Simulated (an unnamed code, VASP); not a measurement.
**HfO2 in two plane-wave programs**

Wanted: the spread between two codes on one cell, functional and k mesh. The cell is taken from a series of runs on this material, whose earlier steps may have relaxed, scaled, displaced or heated it; both programs get it as it stands.

Method: plane waves, with VASP 6.6.1 beside it; LDA, in the unnamed code.

## (1) Set-up

Symmetry: I4/mmm, No. 139, tetragonal system. The conventional cell has a = 3.572 Å, b = 3.572 Å, c = 4.983 Å, α = 90.00°, β = 90.00°, γ = 90.00°. O has 4 Hf at 2.18 Å nearest. Nearest to Hf lie 8 O at 2.18 Å. Farther neighbours and most contacts between anions are not listed.

As a file:

```cif
data_structure
_symmetry_space_group_name_H-M 'P 1'
_symmetry_Int_Tables_number 1
_cell_length_a 3.5478
_cell_length_b 3.5478
_cell_length_c 3.5721
_cell_angle_alpha 59.773
_cell_angle_beta 59.773
_cell_angle_gamma 60.455
_cell_volume 31.79
loop_
_atom_site_label
_atom_site_type_symbol
_atom_site_fract_x
_atom_site_fract_y
_atom_site_fract_z
_atom_site_occupancy
O1 O 0.25000 0.25000 0.25000 1
O2 O 0.75000 0.75000 0.75000 1
Hf3 Hf 0.00000 0.00000 0.00000 1
```

## (2) the unnamed code: zone-centre phonons, LDA

The unnamed code runs on its PAW soft_1 files.

Second derivatives magnify differences that forces hide, and they need a tight electronic threshold.

Input file input.yaml:

```yaml
crystal:
  lattice:
    - [0.0, 2.5258749123, 2.4913051218]
    - [2.5258749123, 0.0, 2.4913051218]
    - [2.5258749123, 2.5258749123, 0.0]
  atoms:
    - { symbol: O, position: [0.25, 0.25, 0.25] }
    - { symbol: O, position: [0.75, 0.75, 0.75] }
    - { symbol: Hf, position: [0.0, 0.0, 0.0] }
kpoints:
  mp_grid: { grid: [8, 8, 8] }
hamiltonian:
  xc: lda
  pseudopotentials: { kind: paw, paw: { folder: soft_1 }, xc_functional: pbe }
scf:
  occupations: { method: fixed }
output:
  eigenvalues: true
phonons:
  method: dfpt
  dielectric: true
  rigid_motions: translations
```

Started as:

```console
dft run input.yaml --threads 8 --pin off --max-ram 20480MiB --backend cpu --events-out ev --progress --plain --runs-dir out
```

Numbers of over 12 decimals in the logs are rounded to 6 here.

Output:

```text
Engine: dft, aarch64-unknown-linux-gnu
Pseudopotentials: kind: paw
Pseudopotential: O, paw, valence charge 6, recommended cutoff 420 eV (normal), soft_1/O.paw
Pseudopotential: Hf, paw, valence charge 26, recommended cutoff 420 eV (normal), soft_1/Hf.paw
Functional definition: SPW92
  exchange = slater_x
  correlation = pw_c
Crystal: 3 atoms, lattice volume = 31.789 Å³
Basis set: ecut = 420 eV, 609 PW (Γ), exchange–correlation on 48×48×48 points (8 copies of the dense FFT grid, shifted against one another)
Bands: 23, of which v1, the nominal top of the filled ones, is band 19 counted from 1 (18 counted from 0)
Symmetry: 16 space group operations
k-points: 260 of 512 (irreducible under 1 space group operation, time reversal used)
Non-local potential: O, projectors of the file, l = 0: 2, l = 1: 2, l = 2: 1
Non-local potential: Hf, projectors of the file, l = 0: 3, l = 1: 2, l = 2: 2, l = 3: 3
PAW form: soft (Blöchl's): semilocal exchange-correlation on the pseudo side does not see the compensation charge
PAW frozen core: O, regenerated for the run's functional, and the local potential with it (the file was generated under x = pbe(κ = 0.804, μ = 0.219515), c = pbe(β = 0.066725))
PAW frozen core: Hf, regenerated for the run's functional, and the local potential with it (the file was generated under x = pbe(κ = 0.804, μ = 0.219515), c = pbe(β = 0.066725))
PAW one-centre angular grid: O, 110 points (default); XC on 64 Gauss nodes
PAW one-centre angular grid: Hf, 590 points (default); XC on 64 Gauss nodes
Initial density: superposition of atomic densities (chi_scale 0.1, normalization cell, long waves kept (reshape's long-wave potential 0.00 eV rms))
Initial wavefunctions: pseudopotential atomic-orbital guess
Functional: x = slater, c = lda
SCF iter   1: F=—  HF=-16594.293928 eV  |F-HF|=—  |Δ(HF+E_count)|=         —  Δρ=9.05e-2  dr2=1.97e0  ethr=3.10e-3  ⟨swp⟩=4.1  Hψ=19628  notcnv=0  defer=511
preconditioner: auto → none  [insulator: Δε(μ)=2.859 eV  Ē_g=19.328 eV  n_scr=14 (ndim 8)  ℏωp=39.5 eV  f_vac=0.000  ε∞_Penn≈5.2]
SCF iter   2: F=—  HF=-16593.720008 eV  |F-HF|=—  |Δ(HF+E_count)|=   5.74e-1  Δρ=3.76e-2  dr2=3.92e-1  ethr=3.10e-3  ⟨swp⟩=2.3  Hψ=14104  notcnv=0  defer=459
SCF iter   3: F=—  HF=-16593.626194 eV  |F-HF|=—  |Δ(HF+E_count)|=   9.38e-2  Δρ=2.59e-2  dr2=1.15e-1  ethr=1.03e-3  ⟨swp⟩=2.0  Hψ=10392  notcnv=0  defer=520
SCF iter   4: F=—  HF=-16593.604883 eV  |F-HF|=—  |Δ(HF+E_count)|=   2.13e-2  Δρ=6.56e-3  dr2=5.25e-3  ethr=3.02e-4  ⟨swp⟩=2.2  Hψ=9560  notcnv=0  defer=520
SCF iter   5: F=—  HF=-16593.607045 eV  |F-HF|=—  |Δ(HF+E_count)|=   2.16e-3  Δρ=2.81e-3  dr2=8.84e-4  ethr=1.38e-5  ⟨swp⟩=2.0  Hψ=11701  notcnv=0  defer=520
SCF iter   6: F=—  HF=-16593.607246 eV  |F-HF|=—  |Δ(HF+E_count)|=   2.01e-4  Δρ=3.25e-4  dr2=1.11e-5  ethr=2.33e-6  ⟨swp⟩=2.0  Hψ=9893  notcnv=0  defer=519
SCF iter   7: F=—  HF=-16593.607247 eV  |F-HF|=—  |Δ(HF+E_count)|=   1.57e-6  Δρ=2.13e-5  dr2=8.47e-8  ethr=2.91e-8  ⟨swp⟩=2.5  Hψ=8767  notcnv=0  defer=8
SCF iter   8: F=—  HF=-16593.607246 eV  |F-HF|=—  |Δ(HF+E_count)|=   1.43e-6  Δρ=2.60e-6  dr2=6.29e-10  ethr=2.23e-10  ⟨swp⟩=2.5  Hψ=11520  notcnv=0
SCF iter   9: F=-16593.607246 eV  HF=-16593.607246 eV  |F-HF|=1.46e-11  |Δ(HF+E_count)|=  2.91e-11  Δρ=2.57e-7  dr2=8.54e-12  ethr=1.00e-12  ⟨swp⟩=8.6  Hψ=41277  notcnv=0
SCF 1 converged in 9 iterations: F = -16593.607246 eV  dr2 = 8.54e-12
  greatest PAW one-centre occupation: 0.999 electrons in one spin orbital (limit 2), on the Hf atom at site 2 (counted from 0), in its partial waves of l = 3
NSCF: frozen V_eff on 3 k-points
DFPT response loops at Γ: preconditioner auto → none (the input reference at scf.mixing.eps_inf says where Resta's filter doesn't serve); β = 0.50; Broyden in place of MSR1
SCF converged after 9 iterations
Free energy (F): -16593.607246 eV
Harris-Foulkes:  -16593.607246 eV  (|F-HF|=1.46e-11)
Internal energy: -16593.607246 eV  (E = F + TS)
E sigma→0 (E₀):  -16593.607246 eV
Fermi energy:    15.004779 eV
--- Per-component energies (eV) ---
  E_band       = 11.914519
  E_kinetic    = 742.278576
  E_local      = -6919.125366  (includes V_loc(G=0)·N_el)
  E_nonlocal   = 187.020391
  E_hartree    = 3298.810878
  E_xc         = -405.413802
  E_vxc        = -436.403804  (∫ρ·V_xc dr)
  E_paw        = -7760.678058  (= ΣΔE_a)
  E_vpaw       = -159.478610  (= ΣTr[D̂ρ^β])
  E_aug_tail   = 0.001726  (compensation charges beyond the density's cutoff)
  E_ewald      = -5739.152521
  E_core_change = 2.650931  (= ΣΔE_core)
  E_smearing   = -0.000000  (= −TS)
  E_closure    = -0.000000  (closes the sum)
  Σ components = -16593.607246   (vs F -16593.607246, Δ=0.00e0)
--- Band table (eV; the first three rows and the last of 260) ---
  k-point 0: bands = [... 15 lower, 9.2960, 14.2058, 14.2058, 14.3924, 18.5619, 18.7045, 20.7172, 25.5570]
  k-point 1: bands = [... 15 lower, 9.7568, 13.7723, 13.9007, 14.0450, 18.8890, 19.0095, 21.3185, 24.8096]
  k-point 2: bands = [... 15 lower, 10.8103, 12.8583, 13.3705, 13.4642, 19.3863, 19.4396, 21.9233, 24.2429]
  k-point 259: bands = [... 15 lower, 11.7215, 12.0962, 13.0145, 13.0323, 19.3782, 19.4391, 22.0568, 23.7306]
--- Phonons (Γ-DFPT): 4 representative perturbations + reference, on 260 of 512 k-points (Σ response iterations 18) ---
  k mesh reduced under 1 symmetry operation, with k and −k counted as one. Each operation leaves every solved perturbation unchanged. A smaller set is not considered because the run solves the response to a homogeneous field
  ASR residual: 7.664e-5 → 0.000e0 eV/Å²; symmetrization residual: 1.021e-6 eV/Å²
  ASR residual per site (eV/Å²): 7.66e-5 7.66e-5 3.97e-5
  Γ frequencies (cm⁻¹): 0.00 0.00 0.00 230.38 230.38 233.22 573.94 573.94 597.83
  ε∞ (high-frequency dielectric tensor):
        5.434897     0.000000     0.000000
        0.000000     5.434897     0.000000
        0.000000    -0.000000     5.338312
  ε⁰ (static dielectric tensor: ions relaxed, cell fixed):
       39.319584     0.000000     0.000000
        0.000000    39.319584     0.000000
        0.000000     0.000000    37.278967
  ε⁰ − ε∞ (ionic part):
       33.884688     0.000000     0.000000
        0.000000    33.884688     0.000000
        0.000000     0.000000    31.940655
  softest optical mode at Γ: 230.38 cm⁻¹; the repairs (sum rule, projections) moved no ω² at Γ by more than (1.21 cm⁻¹)²
  Born effective charges Z* (e; rows j = field, columns β = displacement):
    site 0:
        -2.80738    0.00000    0.00000
         0.00000   -2.80738   -0.00000
        -0.00000    0.00000   -2.75925
    site 1:
        -2.80738    0.00000    0.00000
         0.00000   -2.80738    0.00000
         0.00000    0.00000   -2.75925
    site 2:
         5.61476    0.00000    0.00000
         0.00000    5.61476    0.00000
        -0.00000    0.00000    5.51850
  Z* charge neutrality: 2.250e-5 e pre-enforcement
  k-mesh period / interband length: 28.4 Å / 1.36 Å = 20.86 at k = (0.0000, 0.0000, 0.0000), direct gap 4.170 eV — 14 or more, which is no proof of convergence
  optical modes at Γ without the LO–TO term, one row a degenerate level:
      ω (cm⁻¹)  modes    IR ((D/Å)²/amu)
        230.38      2            53.6100
        233.22      1            25.8939
        573.94      2             0.0000
        597.83      1             0.0000
  optical modes at Γ + LO–TO along q̂ = [1.0000, 0.0000, 0.0000]:
      ω (cm⁻¹)  modes    IR ((D/Å)²/amu)
        230.38      1            26.8050
        233.22      1            25.8939
[...]
optical modes at Γ + LO–TO along q̂ = [0.0000, 1.0000, 0.0000]:
      ω (cm⁻¹)  modes    IR ((D/Å)²/amu)
[...]
233.22      1            25.8939
        573.94      2             0.0000
        597.83      1             0.0000
        619.66      1            26.8050
  optical modes at Γ + LO–TO along q̂ = [0.0000, 0.0000, 1.0000]:
      ω (cm⁻¹)  modes    IR ((D/Å)²/amu)
        230.38      2            53.6100
        573.94      2             0.0000
        597.83      1             0.0000
        616.31      1            25.8939
```

Elapsed: 46 s, on 8 threads of Arm Neoverse N1, shared host; peak memory 1 GiB.

Reading the cycles: dr2 is the Hartree energy of the density residual (eV), the measure of convergence; HF is the Harris–Foulkes estimate of the energy, which meets the free energy F at convergence.

(Part 1 of 3 ends here.)

[Lines on the potential files, build, host, timing and source positions are cut from VASP's logs without a mark.]

[Logs are printed without paths, hosts, clocks, repeated set-up lines and the standing remarks that a program may print on its own settings, such as how far it seeks lower states.]

[Hosts, paths, dates, database ids (printed as entryN), source tags and the programs' standing remarks are cut or masked in the printed files.]

[VASP runs that did not converge can be left out without a line of their own.]
